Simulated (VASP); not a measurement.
# LiMg in VASP: single point with PBEsol

Aim: the single point of LiMg with PBEsol.

Everything below comes from runs of VASP 6.6.1. Logs are shortened: lines on timing, memory, paths and dates and some standing lists are left out, and cuts for length are marked.

### 1 The cell of the first run

The cell holds a slab with vacuum, 8 atoms: a = 4.902 Å, b = 3.378 Å, c = 21.344 Å, α = 90.00°, β = 90.00°, γ = 90.00°.

### 2 Single point, PBEsol

Contents of INCAR:

```
SYSTEM = LiMg
PREC = Accurate
ENCUT = 650
EDIFF = 1E-6
ISMEAR = -1
SIGMA = 0.1
LREAL = .False.
LASPH = .True.
NELM = 120
ALGO = Normal
ISIF = 2
LWAVE = .False.
LCHARG = .False.
LDIPOL = .True.
IDIPOL = 3
DIPOL = 0.5 0.5 0.500
GGA = PS
NBANDS = 20
GGA_COMPAT = .False.
NELMDL = -8
```

Contents of KPOINTS:

```
regular mesh
0
Gamma
  4 5 1
  0 0 0
```

Contents of POSCAR:

```
LiMg
1.0
    4.9023638896      0.0000000000      0.0000000000
    0.0000000000      3.3781850000      0.0000000000
    0.0000000000      0.0000000000     21.3442368313
Li Mg
4 4
Direct
    0.0000000000      0.0000000000      0.3279573805
    0.4748492639      0.0000000000      0.4426524602
    0.9496985278      0.0000000000      0.5573475398
    0.4245477917      0.0000000000      0.6720426195
    0.5000000000      0.5000000000      0.3279573805
    0.9748492639      0.5000000000      0.4426524602
    0.4496985278      0.5000000000      0.5573475398
    0.9245477917      0.5000000000      0.6720426195
```

Potentials or basis: VASP PAW PBE potentials, release 64 (Li_sv, Mg).

Launch:

```bash
$ cat potpaw_PBE.64/Li_sv/POTCAR potpaw_PBE.64/Mg/POTCAR > POTCAR
$ mpirun -np 1 vasp_std > vasp.out
```

OUTCAR:

```text
SYSTEM = LiMg
   PREC = Accurate
   ENCUT = 650
   EDIFF = 1E-6
   ISMEAR = -1
   LREAL = .False.
   LASPH = .True.
   NELM = 120
   ISIF = 2
   GGA = PS
   NELMDL = -8

 ion  position               nearest neighbor table
   1  0.000  0.000  0.328-   5 2.98   5 2.98   5 2.98   5 2.98   6 2.98   6 2.98
   2  0.475  0.000  0.443-   7 2.98   7 2.98   6 2.98   6 2.98   6 2.98   6 2.98   5 2.98   5 2.98

   3  0.950  0.000  0.557-   6 2.98   6 2.98   7 2.98   7 2.98   7 2.98   7 2.98   8 2.98   8 2.98

   4  0.425  0.000  0.672-   8 2.98   8 2.98   8 2.98   8 2.98   7 2.98   7 2.98
   5  0.500  0.500  0.328-   1 2.98   1 2.98   1 2.98   1 2.98   2 2.98   2 2.98   6 3.38   6 3.55

   6  0.975  0.500  0.443-   3 2.98   3 2.98   2 2.98   2 2.98   2 2.98   2 2.98   1 2.98   1 2.98
                             7 3.38   5 3.38   7 3.55   5 3.55
   7  0.450  0.500  0.557-   2 2.98   2 2.98   3 2.98   3 2.98   3 2.98   3 2.98   4 2.98   4 2.98
                             6 3.38   8 3.38   6 3.55   8 3.55
   8  0.925  0.500  0.672-   4 2.98   4 2.98   4 2.98   4 2.98   3 2.98   3 2.98   7 3.38   7 3.55

  LATTYP: Found a simple orthorhombic cell.
 ALAT       =     3.3781850000
 B/A-ratio  =     1.4511827770
 C/A-ratio  =     6.3182557590

  Lattice vectors:

 A1 = (   0.0000000000,  -3.3781850000,   0.0000000000)
 A2 = (   4.9023638896,   0.0000000000,   0.0000000000)
 A3 = (   0.0000000000,   0.0000000000,  21.3442368313)

Analysis of symmetry for initial positions (statically):
=====================================================================
 Subroutine PRICEL returns:
 Original cell was already a primitive cell.

 Routine SETGRP: Setting up the symmetry group for a
 simple orthorhombic supercell.

 Subroutine GETGRP returns: Found  4 space group operations
 (whereof  2 operations were pure point group operations)
 out of a pool of  8 trial point group operations.

The static configuration has the point symmetry C_1h.
 The point group associated with its full space group is C_2h.

Analysis of symmetry for dynamics (positions and initial velocities):
=====================================================================
 Subroutine PRICEL returns:
 Original cell was already a primitive cell.

 Routine SETGRP: Setting up the symmetry group for a
 simple orthorhombic supercell.

 Subroutine GETGRP returns: Found  4 space group operations
 (whereof  2 operations were pure point group operations)
 out of a pool of  8 trial point group operations.

The dynamic configuration has the point symmetry C_1h.
 The point group associated with its full space group is C_2h.

 Subroutine INISYM returns: Found  4 space group operations
 (whereof  2 operations are pure point group operations),
 and found     1 'primitive' translations

----------------------------------------------------------------------------------------

                                     Primitive cell

  volume of cell :     353.4839

  direct lattice vectors                    reciprocal lattice vectors
     4.902363890  0.000000000  0.000000000     0.203983226  0.000000000  0.000000000
     0.000000000  3.378185000  0.000000000     0.000000000  0.296016944  0.000000000
     0.000000000  0.000000000 21.344236831     0.000000000  0.000000000  0.046851054

  length of vectors
     4.902363890  3.378185000 21.344236831     0.203983226  0.296016944  0.046851054

  position of ions in fractional coordinates (direct lattice)
     0.000000000  0.000000000  0.327957381
     0.474849264  0.000000000  0.442652460
     0.949698528  0.000000000  0.557347540
     0.424547792  0.000000000  0.672042619
     0.500000000  0.500000000  0.327957381
     0.974849264  0.500000000  0.442652460
     0.449698528  0.500000000  0.557347540
     0.924547792  0.500000000  0.672042619

  ion indices of the primitive-cell ions
   primitive index   ion index
                 1           1
                 2           2
                 3           3
                 4           4
                 5           5
                 6           6
                 7           7
                 8           8

----------------------------------------------------------------------------------------

 KPOINTS: regular mesh

Automatic generation of k-mesh.
 Grid dimensions read from file:
 generate k-points for:    4    5    1

 Generating k-lattice:

  Cartesian coordinates                     Fractional coordinates (reciprocal lattice)
     0.050995806  0.000000000  0.000000000     0.250000000  0.000000000  0.000000000
     0.000000000  0.059203389  0.000000000     0.000000000  0.200000000  0.000000000
     0.000000000  0.000000000  0.046851054     0.000000000  0.000000000  1.000000000

  Length of vectors
     0.050995806  0.059203389  0.046851054

  Shift w.r.t. Gamma in fractional coordinates (k-lattice)
     0.000000000  0.000000000  0.000000000

 Subroutine IBZKPT returns following result:
 ===========================================

 Found      9 irreducible k-points:

 Following reciprocal coordinates:
            Coordinates               Weight
  0.000000  0.000000  0.000000      1.000000
  0.250000  0.000000  0.000000      2.000000
  0.500000  0.000000  0.000000      1.000000
  0.000000  0.200000  0.000000      2.000000
  0.250000  0.200000  0.000000      4.000000
  0.500000  0.200000  0.000000      2.000000
  0.000000  0.400000  0.000000      2.000000
  0.250000  0.400000  0.000000      4.000000
  0.500000  0.400000  0.000000      2.000000
   k-points           NKPTS =      9   k-points in BZ     NKDIM =      9   number of bands    NBANDS=     20
   number of dos      NEDOS =    301   number of ions     NIONS =      8
   total plane-waves  NPLWV = 211680
   dimension x,y,z NGX =    42 NGY =   28 NGZ =  180
   dimension x,y,z NGXF=    84 NGYF=   56 NGZF=  360
   ions per type =               4   4
   NGX,Y,Z   is equivalent  to a cutoff of  14.24, 13.78, 14.02 a.u.
   NGXF,Y,Z  is equivalent  to a cutoff of  28.49, 27.56, 28.04 a.u.
 SYSTEM =  LiMg
   PREC   = accura    normal or accurate (medium, high low for compatibility)
   ISTART =      0    job   : 0-new  1-cont  2-samecut
   ICHARG =      2    charge: 1-file 2-atom 10-const
   ISPIN  =      1    spin polarized calculation?
   LNONCOLLINEAR =      F non collinear calculations
   LSORBIT =      F    spin-orbit coupling
   LASPH  =      T    aspherical Exc in radial PAW
   ENCUT  =  650.0 eV  47.77 Ry    6.91 a.u.  10.19  7.02 44.37*2*pi/ulx,y,z
   NELM   =    120;   NELMIN=  2; NELMDL= -8     # of ELM steps
   EDIFF  = 0.1E-05   stopping-criterion for ELM
   LREAL  =      F    real-space projection
[... 7 lines left out ...]
   TEBEG  =    0.0;   TEEND  =   0.0 temperature during run
   PSTRESS=    0.0 pullay stress
   NELECT =      20.0000    total number of electrons
   NUPDOWN=      -1.0000    fix difference up-down
   EMIN   =  10.00;   EMAX   =-10.00  energy-range for DOS
   EFERMI =   0.00;   METHOD = LEGACY
   ISMEAR =    -1;   SIGMA  =   0.10  broadening in eV -4-tet -1-fermi 0-gaus
   EFERMI_NEDOS =   21; number of points for ismear=-14 and -15
   IALGO  =     38    algorithm
   IMIX   =      4    mixing-type and parameters
     AMIX     =   0.40;   BMIX     =  1.00
     AMIX_MAG =   1.60;   BMIX_MAG =  1.00
  volume/ion in A,a.u.               =      44.19       298.18
  Fermi-wavevector in a.u.,A,eV,Ry     =   0.628485  1.187665  5.374213  0.394993
  Thomas-Fermi vector in A             =   1.690446
   LORBIT       =      0    0 simple, 1 ext, 2 COOP (PROOUT), +10 PAW based schemes
   GGA     = PS    functional components
   LHFCALC =     F    Hartree Fock is set to
   AEXX    =    0.0000 exact exchange contribution
   IVDW    =     0    specifies the selected vdW correction
   LEPSILON=     F    determine dielectric tensor
   LRPA    =     F    only Hartree local field effects (RPA)
 non-spin polarized calculation
  energy-cutoff  :      650.00
  volume of cell :      353.48
 maximum number of plane-waves:     13329
 NGX is ok and might be reduce to    42
   NGX = 21   NGY = 15   NGZ = 89

 number of electron      19.9999987 magnetization

 dipolmoment           0.000000      0.000000     -0.000001 electrons x Angstroem

 Free energy of the ion-electron system (eV)
  ---------------------------------------------------
  ext. energy  EPLUGINS =         0.00000000
  ---------------------------------------------------
  free energy    TOTEN  =       -13.76090120 eV

  energy without entropy =      -13.59201404  energy(sigma->0) =      -13.67645762

 E-fermi :  -1.0142     XC(G=0):  -4.4955

 val. band max:       -1.0554041940   @ k =   0.2500   0.0000   0.0000
 cond. band min:      -0.9814367271   @ k =   0.2500   0.0000   0.0000
 fundamental gap:      0.0739674669
 Fermi energy:        -1.0142069129

 k-point     1 :       0.0000    0.0000    0.0000
  band No.  band energies     occupation
      1     -46.9937      2.00000
      2     -46.9937      2.00000
      3     -46.5959      2.00000
      4     -46.5942      2.00000
      5      -6.3615      2.00000
      6      -5.6319      2.00000
[... 12 lines left out ...]
     19       3.2451      0.00000
     20       3.4144      0.00000

 k-point     2 :       0.2500    0.0000    0.0000
  band No.  band energies     occupation
      1     -46.9937      2.00000
      2     -46.9937      2.00000
      3     -46.5956      2.00000
      4     -46.5944      2.00000
      5      -6.0254      2.00000
      6      -5.3200      2.00000
[... 12 lines left out ...]
     19       3.5918      0.00000
     20       3.7718      0.00000
[... 120 lines left out ...]
      3     -46.5937      2.00000
      4     -46.5925      2.00000
      5      -4.2198      2.00000
      6      -3.4699      2.00000
[... 12 lines left out ...]
     19       2.7460      0.00000
     20       3.3148      0.00000

 k-point     9 :       0.5000    0.4000    0.0000
  band No.  band energies     occupation
      1     -46.9919      2.00000
      2     -46.9918      2.00000
      3     -46.5933      2.00000
      4     -46.5928      2.00000
      5      -3.1808      2.00000
      6      -3.1708      2.00000
[... 12 lines left out ...]
     19       2.1989      0.00000
     20       2.2923      0.00000

------------------------ aborting loop because EDIFF is reached ----------------------------------------

 vacuum level on the upper side and lower side of the slab       (xc-potential included)        -0.207        -0.207

  FORCE on cell =-STRESS in cart. coord.  units (eV):
  Direction    XX          YY          ZZ          XY          YZ          ZX
  --------------------------------------------------------------------------------------
  -------------------------------------------------------------------------------------
  Total       -0.4598090      0.3349451     -1.6431141      0.0000000      0.0000000      0.1732774
  in kB       -2.0840993      1.5181496     -7.4474690      0.0000000      0.0000000      0.7853854
  external PRESSURE =      -2.6711396 kB  Pullay stress =       0.0000000 kB

 VOLUME and BASIS-vectors are now :
 -----------------------------------------------------------------------------
  energy-cutoff  :      650.00
  volume of cell :      353.48
      direct lattice vectors                 reciprocal lattice vectors
     4.902363890  0.000000000  0.000000000     0.203983226  0.000000000  0.000000000
     0.000000000  3.378185000  0.000000000     0.000000000  0.296016944  0.000000000
     0.000000000  0.000000000 21.344236831     0.000000000  0.000000000  0.046851054

 POSITION                                       TOTAL-FORCE (eV/Angst)
 -----------------------------------------------------------------------------------
      0.00000      0.00000      7.00000        -0.009249      0.000000     -0.012254
      2.32788      0.00000      9.44808        -0.004623      0.000000     -0.015003
      4.65577      0.00000     11.89616         0.004623      0.000000      0.015003
      2.08129      0.00000     14.34424         0.009249      0.000000      0.012254
      2.45118      1.68909      7.00000        -0.012054      0.000000      0.232885
      4.77907      1.68909      9.44808        -0.002896      0.000000     -0.019717
      2.20459      1.68909     11.89616         0.002896      0.000000      0.019717
      4.53247      1.68909     14.34424         0.012054      0.000000     -0.232885
 -----------------------------------------------------------------------------------
    total drift:                                0.000048      0.000000     -0.000008

  FREE ENERGIE OF THE ION-ELECTRON SYSTEM (eV)
  ---------------------------------------------------
  free  energy   TOTEN  =       -13.7609012045 eV

  energy  without entropy=      -13.5920140434  energy(sigma->0) =      -13.67645762

 vacuum level on the upper side and lower side of the slab         2.420         2.421
```

Wall time 1.8 min (1 thread of Intel Xeon 6975P-C (Granite Rapids), shared host); peak memory 0.48 GiB.

Results:

| Quantity | Value |
| --- | --- |
| Free energy | -13.7609 eV |
| Largest force | 0.233 eV/Å |
| Band gap on the k mesh | zero (bands 10 and 11 overlap by 0.26 eV) |

Forces on the atoms (eV/Å):
```
Li  -0.009  0.000 -0.012
Li  -0.005  0.000 -0.015
Li   0.005  0.000  0.015
Li   0.009  0.000  0.012
Mg  -0.012  0.000  0.233
Mg  -0.003  0.000 -0.020
Mg   0.003  0.000  0.020
Mg   0.012  0.000 -0.233
```

Levels at points of the mesh, in eV from the Fermi level:
```tsv
k point	band 6	band 7	band 8	band 9	band 10	band 11	band 12	band 13	band 14	band 15
(0.00, 0.00, 0.00)	-4.62	-3.37	-1.70	-0.45	-0.37	0.28	1.22	1.51	2.13	2.55
(0.50, 0.00, 0.00)	-4.02	-3.54	-3.37	-1.61	-1.48	-0.06	0.04	1.13	1.20	3.59
```

Caveat: the k points lie up to 0.37 Å⁻¹ apart; the PAW data sets were made with another functional, which shifts forces and pressure a little.
